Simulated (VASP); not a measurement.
# SmZn3I2 (P4/mmm) in VASP: further runs, part 2 of 2

VASP 6.6.1. Earlier steps stand in the parts before.

## 3. Single point, PBE

This run uses another cell than the first one, of 48.04 Å³/atom.

INCAR reads:

```
SYSTEM = SmZn3I2
ALGO = Normal
EDIFF = 1E-6
ENCUT = 500
GGA = PE
GGA_COMPAT = .False.
ISIF = 2
ISMEAR = 0
LASPH = .True.
LCHARG = .True.
LELF = .True.
LMAXMIX = 6
LREAL = .False.
LVHAR = .True.
LWAVE = .False.
NBANDS = 40
NELM = 200
PREC = Accurate
SIGMA = 0.2
```

KPOINTS reads:

```
k-points
0
Gamma
  4 4 2
  0 0 0
```

POSCAR reads:

```
SmZn3I2
1.0
    5.5766673490      0.0000000000      0.0000000000
    0.0000000000      5.5766673490      0.0000000000
    0.0000000000      0.0000000000      9.2679909951
Sm Zn I
1 3 2
Direct
    0.0000000000      0.0000000000      0.0000000000
    0.0000000000      0.0000000000      0.3249647299
    0.0000000000      0.0000000000      0.6750352701
    0.5000000000      0.5000000000      0.5000000000
    0.0000000000      0.5000000000      0.5000000000
    0.5000000000      0.0000000000      0.5000000000
```

Potentials or basis: VASP PAW PBE potentials, release 64 (Sm_3, Zn, I), 4f in core.

Started as:

```
cat potpaw_PBE.64/Sm_3/POTCAR potpaw_PBE.64/Zn/POTCAR potpaw_PBE.64/I/POTCAR > POTCAR
mpirun -np 1 vasp_std > vasp.out
```

OUTCAR:

```text
SYSTEM = SmZn3I2
   EDIFF = 1E-6
   ENCUT = 500
   GGA = PE
   ISIF = 2
   ISMEAR = 0
   LASPH = .True.
   LREAL = .False.
   NELM = 200
   PREC = Accurate

 ion  position               nearest neighbor table
   1  0.000  0.000  0.000-   2 3.01   3 3.01
   2  0.000  0.000  0.325-   1 3.01   5 3.23   6 3.23   5 3.23   6 3.23
   3  0.000  0.000  0.675-   1 3.01   5 3.23   6 3.23   5 3.23   6 3.23
   4  0.500  0.500  0.500-   5 2.79   6 2.79   6 2.79   5 2.79
   5  0.000  0.500  0.500-   4 2.79   4 2.79   2 3.23   2 3.23   3 3.23   3 3.23
   6  0.500  0.000  0.500-   4 2.79   4 2.79   2 3.23   3 3.23   2 3.23   3 3.23

  LATTYP: Found a simple tetragonal cell.
 ALAT       =     5.5766673490
 C/A-ratio  =     1.6619228681

  Lattice vectors:

 A1 = (   5.5766673490,   0.0000000000,   0.0000000000)
 A2 = (   0.0000000000,   5.5766673490,   0.0000000000)
 A3 = (   0.0000000000,   0.0000000000,   9.2679909951)

Analysis of symmetry for initial positions (statically):
=====================================================================
 Subroutine PRICEL returns:
 Original cell was already a primitive cell.

 Routine SETGRP: Setting up the symmetry group for a
 simple tetragonal supercell.

 Subroutine GETGRP returns: Found 16 space group operations
 (whereof 16 operations were pure point group operations)
 out of a pool of 16 trial point group operations.

The static configuration has the point symmetry D_4h.

Analysis of symmetry for dynamics (positions and initial velocities):
=====================================================================
 Subroutine PRICEL returns:
 Original cell was already a primitive cell.

 Routine SETGRP: Setting up the symmetry group for a
 simple tetragonal supercell.

 Subroutine GETGRP returns: Found 16 space group operations
 (whereof 16 operations were pure point group operations)
 out of a pool of 16 trial point group operations.

The dynamic configuration has the point symmetry D_4h.

 Subroutine INISYM returns: Found 16 space group operations
 (whereof 16 operations are pure point group operations),
 and found     1 'primitive' translations

----------------------------------------------------------------------------------------

                                     Primitive cell

  volume of cell :     288.2273

  direct lattice vectors                    reciprocal lattice vectors
     5.576667349  0.000000000  0.000000000     0.179318567  0.000000000  0.000000000
     0.000000000  5.576667349  0.000000000     0.000000000  0.179318567  0.000000000
     0.000000000  0.000000000  9.267990995     0.000000000  0.000000000  0.107898249

  length of vectors
     5.576667349  5.576667349  9.267990995     0.179318567  0.179318567  0.107898249

  position of ions in fractional coordinates (direct lattice)
     0.000000000  0.000000000  0.000000000
     0.000000000  0.000000000  0.324964730
     0.000000000  0.000000000  0.675035270
     0.500000000  0.500000000  0.500000000
     0.000000000  0.500000000  0.500000000
     0.500000000  0.000000000  0.500000000

  ion indices of the primitive-cell ions
   primitive index   ion index
                 1           1
                 2           2
                 3           3
                 4           4
[... 35 lines left out ...]
  0.500000  0.250000  0.000000      4.000000
  0.500000  0.500000  0.000000      1.000000
  0.000000  0.000000  0.500000      1.000000
  0.250000  0.000000  0.500000      4.000000
  0.500000  0.000000  0.500000      2.000000
  0.250000  0.250000  0.500000      4.000000
  0.500000  0.250000  0.500000      4.000000
  0.500000  0.500000  0.500000      1.000000
   k-points           NKPTS =     12   k-points in BZ     NKDIM =     12   number of bands    NBANDS=     40
   number of dos      NEDOS =    301   number of ions     NIONS =      6
   total plane-waves  NPLWV = 123480
   dimension x,y,z NGX =    42 NGY =   42 NGZ =   70
   dimension x,y,z NGXF=    84 NGYF=   84 NGZF=  140
   ions per type =               1   3   2
   NGX,Y,Z   is equivalent  to a cutoff of  12.52, 12.52, 12.56 a.u.
   NGXF,Y,Z  is equivalent  to a cutoff of  25.04, 25.04, 25.11 a.u.
 SYSTEM =  SmZn3I2
   PREC   = accura    normal or accurate (medium, high low for compatibility)
   ISTART =      0    job   : 0-new  1-cont  2-samecut
   ICHARG =      2    charge: 1-file 2-atom 10-const
   ISPIN  =      1    spin polarized calculation?
   LNONCOLLINEAR =      F non collinear calculations
   LSORBIT =      F    spin-orbit coupling
   LASPH  =      T    aspherical Exc in radial PAW
   ENCUT  =  500.0 eV  36.75 Ry    6.06 a.u.  10.17 10.17 16.90*2*pi/ulx,y,z
   NELM   =    200;   NELMIN=  2; NELMDL= -5     # of ELM steps
   EDIFF  = 0.1E-05   stopping-criterion for ELM
   LREAL  =      F    real-space projection
   EDIFFG = 0.1E-04   stopping-criterion for IOM
   NSW    =      0    number of steps for IOM
   IBRION =     -1    ionic relax: 0-MD 1-quasi-New 2-CG
   NFREE  =      0    steps in history (QN), initial steepest desc. (CG)
   ISIF   =      2    stress and relaxation
   ISYM   =      2    0-nonsym 1-usesym 2-fastsym
   POTIM  = 0.5000    time-step for ionic-motion
   TEBEG  =    0.0;   TEEND  =   0.0 temperature during run
   PSTRESS=    0.0 pullay stress
   NELECT =      61.0000    total number of electrons
   NUPDOWN=      -1.0000    fix difference up-down
   EMIN   =  10.00;   EMAX   =-10.00  energy-range for DOS
   EFERMI =   0.00;   METHOD = LEGACY
   ISMEAR =     0;   SIGMA  =   0.20  broadening in eV -4-tet -1-fermi 0-gaus
   EFERMI_NEDOS =   21; number of points for ismear=-14 and -15
   IALGO  =     38    algorithm
   IMIX   =      4    mixing-type and parameters
     AMIX     =   0.40;   BMIX     =  1.00
     AMIX_MAG =   1.60;   BMIX_MAG =  1.00
  volume/ion in A,a.u.               =      48.04       324.18
  Fermi-wavevector in a.u.,A,eV,Ry     =   0.975603  1.843622 12.950039  0.951801
  Thomas-Fermi vector in A             =   2.106156
   LORBIT       =      0    0 simple, 1 ext, 2 COOP (PROOUT), +10 PAW based schemes
   GGA     = PE    functional components
   LHFCALC =     F    Hartree Fock is set to
   AEXX    =    0.0000 exact exchange contribution
   IVDW    =     0    specifies the selected vdW correction
   LEPSILON=     F    determine dielectric tensor
   LRPA    =     F    only Hartree local field effects (RPA)
 non-spin polarized calculation
 Gauss-broadening in eV      SIGMA  =   0.20
  energy-cutoff  :      500.00
  volume of cell :      288.23
 maximum number of plane-waves:      7373
 NGX is ok and might be reduce to    42
   NGX = 21   NGY = 21   NGZ = 33

 number of electron      61.0000057 magnetization

 Free energy of the ion-electron system (eV)
  ---------------------------------------------------
  ext. energy  EPLUGINS =         0.00000000
  ---------------------------------------------------
  free energy    TOTEN  =        -7.92531175 eV

  energy without entropy =       -7.82619260  energy(sigma->0) =       -7.87575217

 E-fermi :   1.1042     XC(G=0):  -6.8700

 val. band max:        0.9586136706   @ k =   0.2500   0.2500   0.0000
 cond. band min:       1.1331558363   @ k =   0.5000   0.2500   0.5000
 fundamental gap:      0.1745421657
 Fermi energy:         1.1042256573

 k-point     1 :       0.0000    0.0000    0.0000
  band No.  band energies     occupation
      1     -42.2520      2.00000
      2     -21.6402      2.00000
      3     -21.6402      2.00000
      4     -21.3434      2.00000
      5     -13.1931      2.00000
      6     -12.3624      2.00000
[... 505 lines left out ...]
     39       3.8159      0.00000
     40       3.8186      0.00000

------------------------ aborting loop because EDIFF is reached ----------------------------------------

  FORCE on cell =-STRESS in cart. coord.  units (eV):
  Direction    XX          YY          ZZ          XY          YZ          ZX
  --------------------------------------------------------------------------------------
  -------------------------------------------------------------------------------------
  Total        1.2060860      1.2060860      0.3244241      0.0000000     -0.0000000      0.0000000
  in kB        6.7043051      6.7043051      1.8033859      0.0000000     -0.0000000      0.0000000
  external PRESSURE =       5.0706653 kB  Pullay stress =       0.0000000 kB

 VOLUME and BASIS-vectors are now :
 -----------------------------------------------------------------------------
  energy-cutoff  :      500.00
  volume of cell :      288.23
      direct lattice vectors                 reciprocal lattice vectors
     5.576667349  0.000000000  0.000000000     0.179318567  0.000000000  0.000000000
     0.000000000  5.576667349  0.000000000     0.000000000  0.179318567  0.000000000
     0.000000000  0.000000000  9.267990995     0.000000000  0.000000000  0.107898249

 POSITION                                       TOTAL-FORCE (eV/Angst)
 -----------------------------------------------------------------------------------
      0.00000      0.00000      0.00000        -0.000000      0.000000      0.000000
      0.00000      0.00000      3.01177         0.000000      0.000000      0.015542
      0.00000      0.00000      6.25622        -0.000000      0.000000     -0.015542
      2.78833      2.78833      4.63400        -0.000000      0.000000      0.000000
      0.00000      2.78833      4.63400        -0.000000      0.000000      0.000000
      2.78833      0.00000      4.63400        -0.000000      0.000000      0.000000
 -----------------------------------------------------------------------------------
    total drift:                                0.000000      0.000000     -0.000000

  FREE ENERGIE OF THE ION-ELECTRON SYSTEM (eV)
  ---------------------------------------------------
  free  energy   TOTEN  =        -7.9253117494 eV

  energy  without entropy=       -7.8261925985  energy(sigma->0) =       -7.87575217
```

It took 87 s on 1 thread of AMD EPYC 9R45 (Zen 5), shared host; peak memory 0.38 GiB.

Results:

- Free energy: -7.9253 eV
- Pressure: 0.5 GPa
- Largest force: 0.016 eV/Å
- Band gap on the k mesh: zero (an odd number of electrons rules out a gap without spin polarisation)

Forces on the atoms (eV/Å):
```
Sm   0.000  0.000  0.000
Zn   0.000  0.000  0.016
Zn   0.000  0.000 -0.016
Zn   0.000  0.000  0.000
I    0.000  0.000  0.000
I    0.000  0.000  0.000
```

Stress tensor (GPa, compression positive):
```
0.67 0.00 0.00
0.00 0.67 0.00
0.00 0.00 0.18
```

Caveat: spin-orbit coupling is left out, which moves the levels of the heavy elements; the 4f electrons are frozen in the core, so they carry no moment and show no levels; an odd number of electrons without spin polarisation forces a metal; a magnetic or distorted state may lie lower; the run has no spin polarisation.

## 4. Relaxation of cell and atoms, PBE

This run uses another cell than the first one, of 31.12 Å³/atom.

INCAR reads:

```
SYSTEM = SmZn3I2
PREC = Accurate
ENCUT = 500
EDIFF = 1E-7
ISMEAR = 0
SIGMA = 0.2
LREAL = .False.
LASPH = .True.
NELM = 200
ALGO = Normal
ISIF = 3
LWAVE = .False.
LCHARG = .False.
GGA = PE
IBRION = 2
NSW = 36
EDIFFG = -0.08
GGA_COMPAT = .False.
NELMIN = 4
LMAXMIX = 6
```

KPOINTS reads:

```
regular mesh
0
Gamma
  3 3 2
  0 0 0
```

POSCAR reads:

```
SmZn3I2
1.0
    4.9399600000      0.0000000000      0.0000000000
    0.0000000000      4.9399600000      0.0000000000
    0.0000000000      0.0000000000      7.6526372700
Sm Zn I
1 3 2
Direct
    0.0000000000      0.0000000000      0.0000000000
    0.0000000000      0.0000000000      0.2891065800
    0.0000000000      0.0000000000      0.7108934200
    0.0000000000      0.0000000000      0.5000000000
    0.5000000000      0.5000000000      0.2882605300
    0.5000000000      0.5000000000      0.7117394700
```

Started as:

```
cat potpaw_PBE.64/Sm_3/POTCAR potpaw_PBE.64/Zn/POTCAR potpaw_PBE.64/I/POTCAR > POTCAR
mpirun -np 1 vasp_std > vasp.out
```

It took 14 min on 1 thread of AMD EPYC 9R45 (Zen 5), shared host; peak memory 0.25 GiB.

It converged, with:

* Free energy: -12.1241 eV
* Relaxed volume: 30.76 Å³/atom
* Relaxed cell: a = 4.048 Å, b = 4.048 Å, c = 11.264 Å, α = 90.00°, β = 90.00°, γ = 90.00°
* Space group after relaxing (to 0.1 Å): P4/mmm (No. 123)
* Pressure after relaxing: 0.2 GPa
* Largest force after relaxing: 0.069 eV/Å
* Band gap on the k mesh: zero (an odd number of electrons rules out a gap without spin polarisation)

Forces on the atoms (eV/Å):
```
Sm   0.000  0.000  0.000
Zn   0.000  0.000  0.069
Zn   0.000  0.000 -0.069
Zn   0.000  0.000  0.000
I    0.000  0.000  0.031
I    0.000  0.000 -0.031
```

Final structure:
```
Sm Zn I
1.0
     4.04784    0.00000    0.00000
     0.00000    4.04784    0.00000
     0.00000    0.00000   11.26400
Sm Zn I
1 3 2
Cartesian
  0.0000 0.0000 0.0000
  0.0000 0.0000 3.1211
  0.0000 0.0000 8.1429
  0.0000 0.0000 5.6320
  2.0239 2.0239 1.7745
  2.0239 2.0239 9.4895
```

Levels at points of the mesh, in eV from the Fermi level:
| k point | band 28 | band 29 | band 30 | band 31 | band 32 | band 33 | band 34 | band 35 |
| --- | --- | --- | --- | --- | --- | --- | --- | --- |
| (0.00, 0.00, 0.00) | -3.76 | -1.91 | -1.69 | -1.29 | 0.71 | 1.18 | 1.98 | 2.86 |
| (0.00, 0.00, 0.50) | -3.31 | -3.03 | -1.29 | -0.84 | -0.72 | 1.98 | 2.04 | 2.82 |

Caveat: the k points lie up to 0.52 Å⁻¹ apart in the final cell, too coarse for converged energies and pressures of a metal; the electronic state changed during the relaxation; a cell axis changed by over 15 % at a fixed basis, so the end point is rough; spin-orbit coupling is left out, which moves the levels of the heavy elements; the 4f electrons are frozen in the core, so they carry no moment and show no levels; an odd number of electrons without spin polarisation forces a metal; a magnetic or distorted state may lie lower; the run has no spin polarisation; the relaxation stopped at a loose force limit of 0.08 eV/Å, so its end isn't a converged minimum.

## 5. Single point, PBE

This run uses another cell than the first one, of 55.62 Å³/atom.

INCAR reads:

```
PREC = Accurate
ENCUT = 500
EDIFF = 1E-6
ISMEAR = 0
SIGMA = 0.2
LREAL = False
LASPH = True
NELM = 200
ALGO = Normal
ISIF = 2
LWAVE = False
LCHARG = True
GGA = PE
LELF = True
LVHAR = True
NBANDS = 40
GGA_COMPAT = False
LMAXMIX = 6
```

KPOINTS reads:

```
regular mesh
0
Gamma
  4 4 2
```

POSCAR reads:

```
SmZn3I2
1.0
    5.5048706429      0.0000000000      0.0000000000
    0.0000000000      5.5048706429      0.0000000000
    0.0000000000      0.0000000000     11.0121665291
Sm Zn I
1 3 2
Direct
    0.0000000000      0.0000000000      0.0000000000
    0.0000000000      0.0000000000      0.5000000000
    0.0000000000      0.0000000000      0.7259011411
    0.0000000000      0.0000000000      0.2740988589
    0.0000000000      0.5000000000      0.5000000000
    0.5000000000      0.0000000000      0.5000000000
```

Started as:

```
cat potpaw_PBE.64/Sm_3/POTCAR potpaw_PBE.64/Zn/POTCAR potpaw_PBE.64/I/POTCAR > POTCAR
mpirun -np 1 vasp_std > vasp.out
```

It took 2.7 min on 1 thread of Intel Xeon Platinum 8488C (Sapphire Rapids), shared host; peak memory 0.43 GiB.

The run converged. Its results:

* Free energy: -7.5454 eV
* Pressure: 0.6 GPa
* Largest force: 0.024 eV/Å
* Band gap on the k mesh: zero (an odd number of electrons rules out a gap without spin polarisation)

Forces in eV/Å, atoms in the order of the input:
```
Sm   0.000  0.000  0.000
Zn   0.000  0.000  0.000
Zn   0.000  0.000 -0.024
Zn   0.000  0.000  0.024
I    0.000  0.000  0.000
I    0.000  0.000  0.000
```

Levels at points of the mesh, in eV from the Fermi level:
```csv
k point,band 26,band 27,band 28,band 29,band 30,band 31,band 32,band 33,band 34,band 35
"(0.00, 0.00, 0.00)",-2.22,-1.75,-1.40,-1.16,-1.16,-0.74,0.03,0.48,0.48,0.87
"(0.50, 0.00, 0.00)",-2.39,-2.07,-1.85,-1.44,-0.34,0.18,0.49,0.53,0.62,0.83
"(0.50, 0.50, 0.00)",-2.33,-2.33,-0.87,-0.33,0.15,0.26,0.26,0.99,0.99,1.00
"(0.00, 0.00, 0.50)",-2.35,-1.75,-1.19,-1.16,-1.16,-0.84,0.03,0.54,0.54,0.79
"(0.50, 0.00, 0.50)",-2.07,-2.06,-1.95,-1.85,-0.42,0.02,0.31,0.58,0.62,0.67
"(0.50, 0.50, 0.50)",-2.32,-1.88,-0.87,-0.53,-0.33,0.10,0.10,0.15,1.00,1.02
```

Caveat: spin-orbit coupling is left out, which moves the levels of the heavy elements; the 4f electrons are frozen in the core, so they carry no moment and show no levels; an odd number of electrons without spin polarisation forces a metal; a magnetic or distorted state may lie lower; the run has no spin polarisation.

## 6. Summary

| task | cell | k mesh | gap on the mesh (eV) | pressure (GPa) | largest force (eV/Å) |
| --- | --- | --- | --- | --- | --- |
| single point | a = 3.849, b = 3.849, c = 11.876 Å, 6 atoms, atomic positions A | 4 × 4 × 2 | none | 0.3 | 0.06 |
| single point | a = 5.577, b = 5.577, c = 9.268 Å, 6 atoms, atomic positions B | 4 × 4 × 2 | none | 0.5 | 0.02 |
| relaxation of cell and atoms | relaxed from a = 4.940, b = 4.940, c = 7.653 Å, 6 atoms, atomic positions C | 3 × 3 × 2 | none | 0.2 | 0.07 |
| single point | a = 5.505, b = 5.505, c = 11.012 Å, 6 atoms, atomic positions D | 4 × 4 × 2 | none | 0.6 | 0.02 |

Alike in all rows: level PBE; potentials or basis VASP PAW PBE potentials, release 64 (Sm_3, Zn, I), 4f in core; no spin polarisation; cutoff (eV) 500; smearing gaussian 0.2 eV.

Caveats: some runs use coarse meshes; spin-orbit coupling is left out, which moves the levels of the heavy elements; the 4f electrons are frozen in the core, so they carry no moment and show no levels; an odd number of electrons without spin polarisation forces a metal; a magnetic or distorted state may lie lower; the run has no spin polarisation; the electronic state changed during the relaxation (at least some runs); a cell axis changed by over 15 % at a fixed basis, so the end point is rough (at least some runs).

Absolute energies hang on the potentials; compare differences alone.
